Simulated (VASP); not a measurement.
# LaMg (Pmm2) in VASP: further runs

LaMg is run at these levels: r2SCAN; tasks: single point.

Everything below comes from runs of VASP 6.6.1. Logs are shortened: lines on timing, memory, paths and dates and some standing lists are left out, and cuts for length are marked.

## (1) The cell of the first run

Symmetry: Pmm2, No. 25, orthorhombic system. Conventional cell: a = 3.801 Å, b = 5.615 Å, c = 5.789 Å, α = 90.00°, β = 90.00°, γ = 90.00°. La (site symmetry mm2) has 8 Mg at 3.40 to 3.53 Å and 6 La at 3.76 to 4.33 Å within 4.5 Å. La (site symmetry mm2) has 8 Mg at 3.31 to 3.61 Å and 6 La at 3.76 to 4.33 Å within 4.4 Å. Within 4.6 Å of Mg (site symmetry mm2) lie 8 La at 3.31 to 3.61 Å and 6 Mg at 3.59 to 4.53 Å. Mg (site symmetry mm2) has 8 La at 3.40 to 3.53 Å and 6 Mg at 3.59 to 4.53 Å within 4.6 Å.

## (2) Single point, r2SCAN

The input, POSCAR:

```
LaMg
1.0
    5.6154730000      0.0000000000      0.0000000000
    0.0000000000      3.8014590000      0.0000000000
    0.0000000000      0.0000000000      5.7890110000
La Mg
2 2
Direct
    0.7500000000      0.0000000000      0.7931030000
    0.2500000000      0.0000000000      0.2241711078
    0.2500000000      0.5000000000      0.6932410000
    0.7500000000      0.5000000000      0.3067590000
```

The input, INCAR.step1:

```
SYSTEM = LaMg
PREC = Accurate ; ENCUT = 520
ISMEAR = -1 ; SIGMA = 0.1
LREAL = .FALSE. ; LASPH = .TRUE.
NELM = 100 ; NBANDS = 21
GGA = PE ; ALGO = Normal
EDIFF = 1E-4 ; LWAVE = .TRUE.
LCHARG = .FALSE.
```

The input, INCAR.step2:

```
SYSTEM = LaMg
PREC = Accurate ; ENCUT = 520
EDIFF = 1E-7 ; ISMEAR = -1
SIGMA = 0.1 ; LREAL = .FALSE.
LASPH = .TRUE. ; NELM = 100
ALGO = Normal ; ISIF = 2
LWAVE = .FALSE. ; LCHARG = .FALSE.
METAGGA = R2SCAN ; LMIXTAU = .TRUE.
NBANDS = 21 ; ISTART = 1
```

The input, KPOINTS:

```
regular mesh
0
G
  5 7 5
  0 0 0
```

Potentials or basis: VASP PAW PBE potentials, release 64 (La, Mg).

Launch:

```console
$ cat potpaw_PBE.64/La/POTCAR potpaw_PBE.64/Mg/POTCAR > POTCAR
$ cp INCAR.step1 INCAR
$ mpirun -np 1 vasp_std > vasp.out
$ cp INCAR.step2 INCAR
$ mpirun -np 1 vasp_std > vasp.out
```

OUTCAR:

```text
SYSTEM = LaMg
   PREC = Accurate
   ENCUT = 520
   EDIFF = 1E-7
   ISMEAR = -1
   LREAL = .FALSE.
   LASPH = .TRUE.
   NELM = 100
   ISIF = 2
   METAGGA = R2SCAN
   ISTART = 1

 ion  position               nearest neighbor table
   1  0.750  0.000  0.793-   4 3.40   4 3.40   3 3.44   3 3.44   3 3.44   3 3.44   4 3.53   4 3.53

   2  0.250  0.000  0.224-   3 3.31   3 3.31   4 3.42   4 3.42   4 3.42   4 3.42   3 3.61   3 3.61

   3  0.250  0.500  0.693-   2 3.31   2 3.31   1 3.44   1 3.44   1 3.44   1 3.44   4 3.59   4 3.59
                             2 3.61   2 3.61
   4  0.750  0.500  0.307-   1 3.40   1 3.40   2 3.42   2 3.42   2 3.42   2 3.42   1 3.53   1 3.53
                             3 3.59   3 3.59

  LATTYP: Found a simple orthorhombic cell.
 ALAT       =     3.8014590000
 B/A-ratio  =     1.4771888898
 C/A-ratio  =     1.5228392572

  Lattice vectors:

 A1 = (   0.0000000000,  -3.8014590000,   0.0000000000)
 A2 = (   5.6154730000,   0.0000000000,   0.0000000000)
 A3 = (   0.0000000000,   0.0000000000,   5.7890110000)

Analysis of symmetry for initial positions (statically):
=====================================================================
 Subroutine PRICEL returns:
 Original cell was already a primitive cell.

 Routine SETGRP: Setting up the symmetry group for a
 simple orthorhombic supercell.

 Subroutine GETGRP returns: Found  4 space group operations
 (whereof  2 operations were pure point group operations)
 out of a pool of  8 trial point group operations.

The static configuration has the point symmetry C_1h.
 The point group associated with its full space group is C_2v.

Analysis of symmetry for dynamics (positions and initial velocities):
=====================================================================
 Subroutine PRICEL returns:
 Original cell was already a primitive cell.

 Routine SETGRP: Setting up the symmetry group for a
 simple orthorhombic supercell.

 Subroutine GETGRP returns: Found  4 space group operations
 (whereof  2 operations were pure point group operations)
 out of a pool of  8 trial point group operations.

The dynamic configuration has the point symmetry C_1h.
 The point group associated with its full space group is C_2v.

 Subroutine INISYM returns: Found  4 space group operations
 (whereof  2 operations are pure point group operations),
 and found     1 'primitive' translations

----------------------------------------------------------------------------------------

[... 96 lines left out ...]
   EDIFF  = 0.1E-06   stopping-criterion for ELM
   LREAL  =      F    real-space projection
   EDIFFG = 0.1E-05   stopping-criterion for IOM
   NSW    =      0    number of steps for IOM
   IBRION =     -1    ionic relax: 0-MD 1-quasi-New 2-CG
   NFREE  =      0    steps in history (QN), initial steepest desc. (CG)
   ISIF   =      2    stress and relaxation
   ISYM   =      2    0-nonsym 1-usesym 2-fastsym
   POTIM  = 0.5000    time-step for ionic-motion
   TEBEG  =    0.0;   TEEND  =   0.0 temperature during run
   PSTRESS=    0.0 pullay stress
   NELECT =      26.0000    total number of electrons
   NUPDOWN=      -1.0000    fix difference up-down
   EMIN   =  10.00;   EMAX   =-10.00  energy-range for DOS
   EFERMI =   0.00;   METHOD = LEGACY
   ISMEAR =    -1;   SIGMA  =   0.10  broadening in eV -4-tet -1-fermi 0-gaus
   EFERMI_NEDOS =   21; number of points for ismear=-14 and -15
   IALGO  =     38    algorithm
   IMIX   =      4    mixing-type and parameters
     AMIX     =   0.40;   BMIX     =  1.00
     AMIX_MAG =   1.60;   BMIX_MAG =  1.00
  volume/ion in A,a.u.               =      30.89       208.49
  Fermi-wavevector in a.u.,A,eV,Ry     =   0.973686  1.840000 12.899200  0.948064
  Thomas-Fermi vector in A             =   2.104085
   LORBIT       =      0    0 simple, 1 ext, 2 COOP (PROOUT), +10 PAW based schemes
   METAGGA = R2SCAN    functional components
   LHFCALC =     F    Hartree Fock is set to
   AEXX    =    0.0000 exact exchange contribution
   IVDW    =     0    specifies the selected vdW correction
   LEPSILON=     F    determine dielectric tensor
   LRPA    =     F    only Hartree local field effects (RPA)
 non-spin polarized calculation
  energy-cutoff  :      520.00
  volume of cell :      123.58
 maximum number of plane-waves:      3349
 NGX is ok and might be reduce to    42
   NGX = 21   NGY = 15   NGZ = 21

 number of electron      25.9999999 magnetization

 Free energy of the ion-electron system (eV)
  ---------------------------------------------------
  ext. energy  EPLUGINS =         0.00000000
  ---------------------------------------------------
  free energy    TOTEN  =       -68.30833555 eV

  energy without entropy =      -68.17271115  energy(sigma->0) =      -68.24052335

 E-fermi :   5.5856     XC(G=0):  -9.6504

 val. band max:        5.5815125675   @ k =   0.0000   0.2857   0.2000
 cond. band min:       5.6067878156   @ k =   0.4000   0.1429   0.0000
 fundamental gap:      0.0252752481
 Fermi energy:         5.5856029707

 k-point     1 :       0.0000    0.0000    0.0000
  band No.  band energies     occupation
      1     -28.5624      2.00000
      2     -28.4789      2.00000
      3     -12.0672      2.00000
      4     -12.0271      2.00000
      5     -11.6240      2.00000
      6     -11.6063      2.00000
[... 565 lines left out ...]
     20       7.5574      0.00000
     21       7.5919      0.00000

 [... further k-points ...]

------------------------ aborting loop because EDIFF is reached ----------------------------------------

  FORCE on cell =-STRESS in cart. coord.  units (eV):
  Direction    XX          YY          ZZ          XY          YZ          ZX
  --------------------------------------------------------------------------------------
  -------------------------------------------------------------------------------------
  Total        0.2226838      0.6544875      0.2407019      0.0000000      0.0000000      0.0000000
  in kB        2.8870754      8.4853727      3.1206790      0.0000000      0.0000000      0.0000000
  external PRESSURE =       4.8310424 kB  Pullay stress =       0.0000000 kB

 VOLUME and BASIS-vectors are now :
 -----------------------------------------------------------------------------
  energy-cutoff  :      520.00
  volume of cell :      123.58
      direct lattice vectors                 reciprocal lattice vectors
     5.615473000  0.000000000  0.000000000     0.178079389  0.000000000  0.000000000
     0.000000000  3.801459000  0.000000000     0.000000000  0.263056895  0.000000000
     0.000000000  0.000000000  5.789011000     0.000000000  0.000000000  0.172741078

 POSITION                                       TOTAL-FORCE (eV/Angst)
 -----------------------------------------------------------------------------------
      4.21160      0.00000      4.59128         0.000000      0.000000      0.000661
      1.40387      0.00000      1.29773         0.000000      0.000000     -0.300496
      1.40387      1.90073      4.01318         0.000000      0.000000      0.330543
      4.21160      1.90073      1.77583         0.000000      0.000000     -0.030708
 -----------------------------------------------------------------------------------
    total drift:                                0.000000     -0.000000      0.003131

  FREE ENERGIE OF THE ION-ELECTRON SYSTEM (eV)
  ---------------------------------------------------
  free  energy   TOTEN  =       -68.3083355527 eV

  energy  without entropy=      -68.1727111508  energy(sigma->0) =      -68.24052335
```

OUTCAR.step1:

```text
SYSTEM = LaMg
   PREC = Accurate
   ENCUT = 520
   ISMEAR = -1
   LREAL = .FALSE.
   LASPH = .TRUE.
   NELM = 100
[... 811 lines left out ...]
      1.40387      0.00000      1.29773         0.000000      0.000000     -0.233740
      1.40387      1.90073      4.01318         0.000000      0.000000      0.331956
      4.21160      1.90073      1.77583         0.000000      0.000000     -0.053146
 -----------------------------------------------------------------------------------
    total drift:                                0.000000     -0.000000      0.002407

  FREE ENERGIE OF THE ION-ELECTRON SYSTEM (eV)
  ---------------------------------------------------
  free  energy   TOTEN  =       -13.2640553618 eV

  energy  without entropy=      -13.1212719235  energy(sigma->0) =      -13.19266364
```

OSZICAR.step1:

```text
N       E                     dE             d eps       ncg     rms          rms(c)
DAV:   1     0.282873810374E+03    0.28287E+03   -0.91856E+03  1512   0.149E+03
DAV:   2     0.393755453873E+02   -0.24350E+03   -0.23852E+03  2128   0.276E+02
DAV:   3    -0.920096998568E+01   -0.48577E+02   -0.46733E+02  2380   0.146E+02
DAV:   4    -0.130057363418E+02   -0.38048E+01   -0.36884E+01  3019   0.366E+01
DAV:   5    -0.133226428213E+02   -0.31691E+00   -0.31239E+00  2472   0.105E+01    0.346E+00
DAV:   6    -0.132774773422E+02    0.45165E-01   -0.67696E-01  3024   0.549E+00    0.189E+00
DAV:   7    -0.132601947743E+02    0.17283E-01   -0.15451E-01  2480   0.237E+00    0.670E-01
DAV:   8    -0.132631608736E+02   -0.29661E-02   -0.38397E-02  3024   0.149E+00    0.320E-01
DAV:   9    -0.132639394537E+02   -0.77858E-03   -0.51513E-03  2560   0.538E-01    0.143E-01
DAV:  10    -0.132640357401E+02   -0.96286E-04   -0.10335E-03  2928   0.267E-01    0.776E-02
DAV:  11    -0.132640553618E+02   -0.19622E-04   -0.89216E-05  1848   0.110E-01
   1 F= -.13264055E+02 E0= -.13192664E+02  d E =-.142783E+00
```

Run time: 16 min. Hardware: 1 thread of Intel Xeon 6975P-C (Granite Rapids), shared host; peak memory 0.31 GiB.

Results:

| Item | Value |
| --- | --- |
| Free energy | -68.3083 eV |
| Pressure | 0.5 GPa |
| Largest force | 0.331 eV/Å |
| Band gap on the k mesh | zero (bands 13 and 14 overlap by 0.79 eV) |

Forces in eV/Å, atoms in the order of the input:
```
La   0.000  0.000  0.001
La   0.000  0.000 -0.300
Mg   0.000  0.000  0.331
Mg   0.000  0.000 -0.031
```

Stress tensor (GPa, compression positive):
```
0.29 0.00 0.00
0.00 0.85 0.00
0.00 0.00 0.31
```

Caveat: the PAW data sets were made with another functional, which shifts forces and pressure a little; spin-orbit coupling is left out, which moves the levels of the heavy elements.

## (3) Single point, r2SCAN

Edit POSCAR of step 2 so:

```diff
@@ -9,3 +9,3 @@
     0.7500000000      0.0000000000      0.7931030000
-    0.2500000000      0.0000000000      0.2241711078
+    0.2500000000      0.0000000000      0.2414452156
     0.2500000000      0.5000000000      0.6932410000
```

The input, INCAR.step1:

```
SYSTEM = LaMg
PREC     = Accurate       ! precision mode
ENCUT    = 520            ! plane-wave cutoff, eV
ISMEAR   = -1             ! smearing method
SIGMA    = 0.1            ! smearing width, eV
LREAL    = .FALSE.        ! projectors in reciprocal space
LASPH    = .TRUE.         ! aspherical terms in the spheres
NELM     = 80             ! most SCF steps
NBANDS   = 21             ! bands
GGA      = PE             ! functional
ALGO     = Normal         ! electronic algorithm
EDIFF    = 1E-4           ! SCF threshold, eV
LWAVE    = .TRUE.         ! write WAVECAR
LCHARG   = .FALSE.        ! write CHGCAR
```

The input, INCAR.step2:

```
SYSTEM = LaMg
PREC     = Accurate       ! precision mode
ENCUT    = 520            ! plane-wave cutoff, eV
EDIFF    = 1E-7           ! SCF threshold, eV
ISMEAR   = -1             ! smearing method
SIGMA    = 0.1            ! smearing width, eV
LREAL    = .FALSE.        ! projectors in reciprocal space
LASPH    = .TRUE.         ! aspherical terms in the spheres
NELM     = 80             ! most SCF steps
ALGO     = Normal         ! electronic algorithm
ISIF     = 2              ! what is computed and relaxed
LWAVE    = .FALSE.        ! write WAVECAR
LCHARG   = .TRUE.         ! write CHGCAR
METAGGA  = R2SCAN         ! meta-GGA
LMIXTAU  = .TRUE.       
LELF     = .TRUE.         ! ELF
LVHAR    = .TRUE.       
NBANDS   = 21             ! bands
ISTART   = 1
```

The input, KPOINTS:

```
Automatic mesh
0
G
  5 7 5
  0 0 0
```

Potentials or basis: VASP PAW PBE potentials, release 64 (La, Mg).

Launch:

```console
$ cat potpaw_PBE.64/La/POTCAR potpaw_PBE.64/Mg/POTCAR > POTCAR
$ cp INCAR.step1 INCAR
$ mpirun -np 1 vasp_std > vasp.out
$ cp INCAR.step2 INCAR
$ mpirun -np 1 vasp_std > vasp.out
```

It took 4.1 min on 1 thread of Intel Xeon 6975P-C (Granite Rapids), shared host; peak memory 0.31 GiB.

Results (log left out):

* Free energy: -68.2605 eV
* Pressure: 0.7 GPa
* Largest force: 0.660 eV/Å
* Band gap on the k mesh: zero (bands 13 and 14 overlap by 0.76 eV)

Forces on the atoms (eV/Å):
```
La   0.000  0.000  0.055
La   0.000  0.000 -0.660
Mg   0.000  0.000  0.631
Mg   0.000  0.000 -0.026
```

Stress tensor (GPa, compression positive):
```
0.34 0.00 0.00
0.00 1.24 0.00
0.00 0.00 0.56
```

Levels at points of the mesh, in eV from the Fermi level:
| k point | band 11 | band 12 | band 13 | band 14 | band 15 | band 16 |
| --- | --- | --- | --- | --- | --- | --- |
| (0.00, 0.00, 0.00) | -0.76 | -0.54 | -0.22 | 0.36 | 0.72 | 1.93 |

Caveat: the PAW data sets were made with another functional, which shifts forces and pressure a little; spin-orbit coupling is left out, which moves the levels of the heavy elements.

The gap in the log of VASP goes by the Fermi energy; the results here count the filled bands.